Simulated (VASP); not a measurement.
A run of VASP 6.6.1 is set up as follows.

The input POSCAR:

```
TaO3
1.0
    3.9603443700      0.0000000000      0.0000000000
    0.0000000000      3.9603443700      0.0000000000
    0.0000000000      0.0000000000      3.9603443700
Ta O
1 3
Direct
    0.5000000000      0.5000000000      0.5000000000
    0.5000000000      0.0000000000      0.5000000000
    0.5000000000      0.5000000000      0.0000000000
    0.0000000000      0.5000000000      0.5000000000
```

INCAR.step1

```
SYSTEM = TaO3
  ALGO = Normal
  EDIFF = 1E-8
  EDIFFG = -0.002
  ENCUT = 600
  GGA = PS
  IBRION = 2
  ISIF = 3
  ISMEAR = 0
  KPAR = 4
  LASPH = .TRUE.
  LCHARG = .FALSE.
  LREAL = .FALSE.
  LWAVE = .FALSE.
  NELM = 80
  NSW = 40
  PREC = Accurate
  SIGMA = 0.02
```

INCAR.step2

```
SYSTEM = TaO3
  ALGO = Normal
  EDIFF = 1E-8
  ENCUT = 600
  GGA = PS
  IBRION = 8
  ISIF = 2
  ISMEAR = 0
  KPAR = 4
  LASPH = .TRUE.
  LCHARG = .FALSE.
  LEPSILON = .TRUE.
  LREAL = .FALSE.
  LWAVE = .FALSE.
  NELM = 80
  NSW = 1
  PREC = Accurate
  SIGMA = 0.02
```

File KPOINTS:

```
k-points
0
G
  8 8 8
  0 0 0
```

Potentials or basis: VASP PAW PBE potentials, release 64 (Ta_pv, O).

Launch:

```bash
$ cat potpaw_PBE.64/Ta_pv/POTCAR potpaw_PBE.64/O/POTCAR > POTCAR
$ cp INCAR.step1 INCAR
$ mpirun -np 4 vasp_std > vasp.out
$ cp CONTCAR POSCAR
$ cp INCAR.step2 INCAR
$ mpirun -np 4 vasp_std > vasp.out
```

(1) What does it give for the electronic dielectric tensor (diagonal)?

(2) Estimate the Born charges (mean of the diagonal).

(3) What does it give for the space group after relaxing (to 0.05 Å)?

Answers

(1) 60.68.

(2) Ta +7.52; O -2.51 e.

(3) Pm-3m (No. 221).

The PBEsol phonon run behind this took 2.6 min of wall time on 4 MPI ranks of Intel Xeon 6975P-C (Granite Rapids). The host was shared with other jobs, which can slow a run.
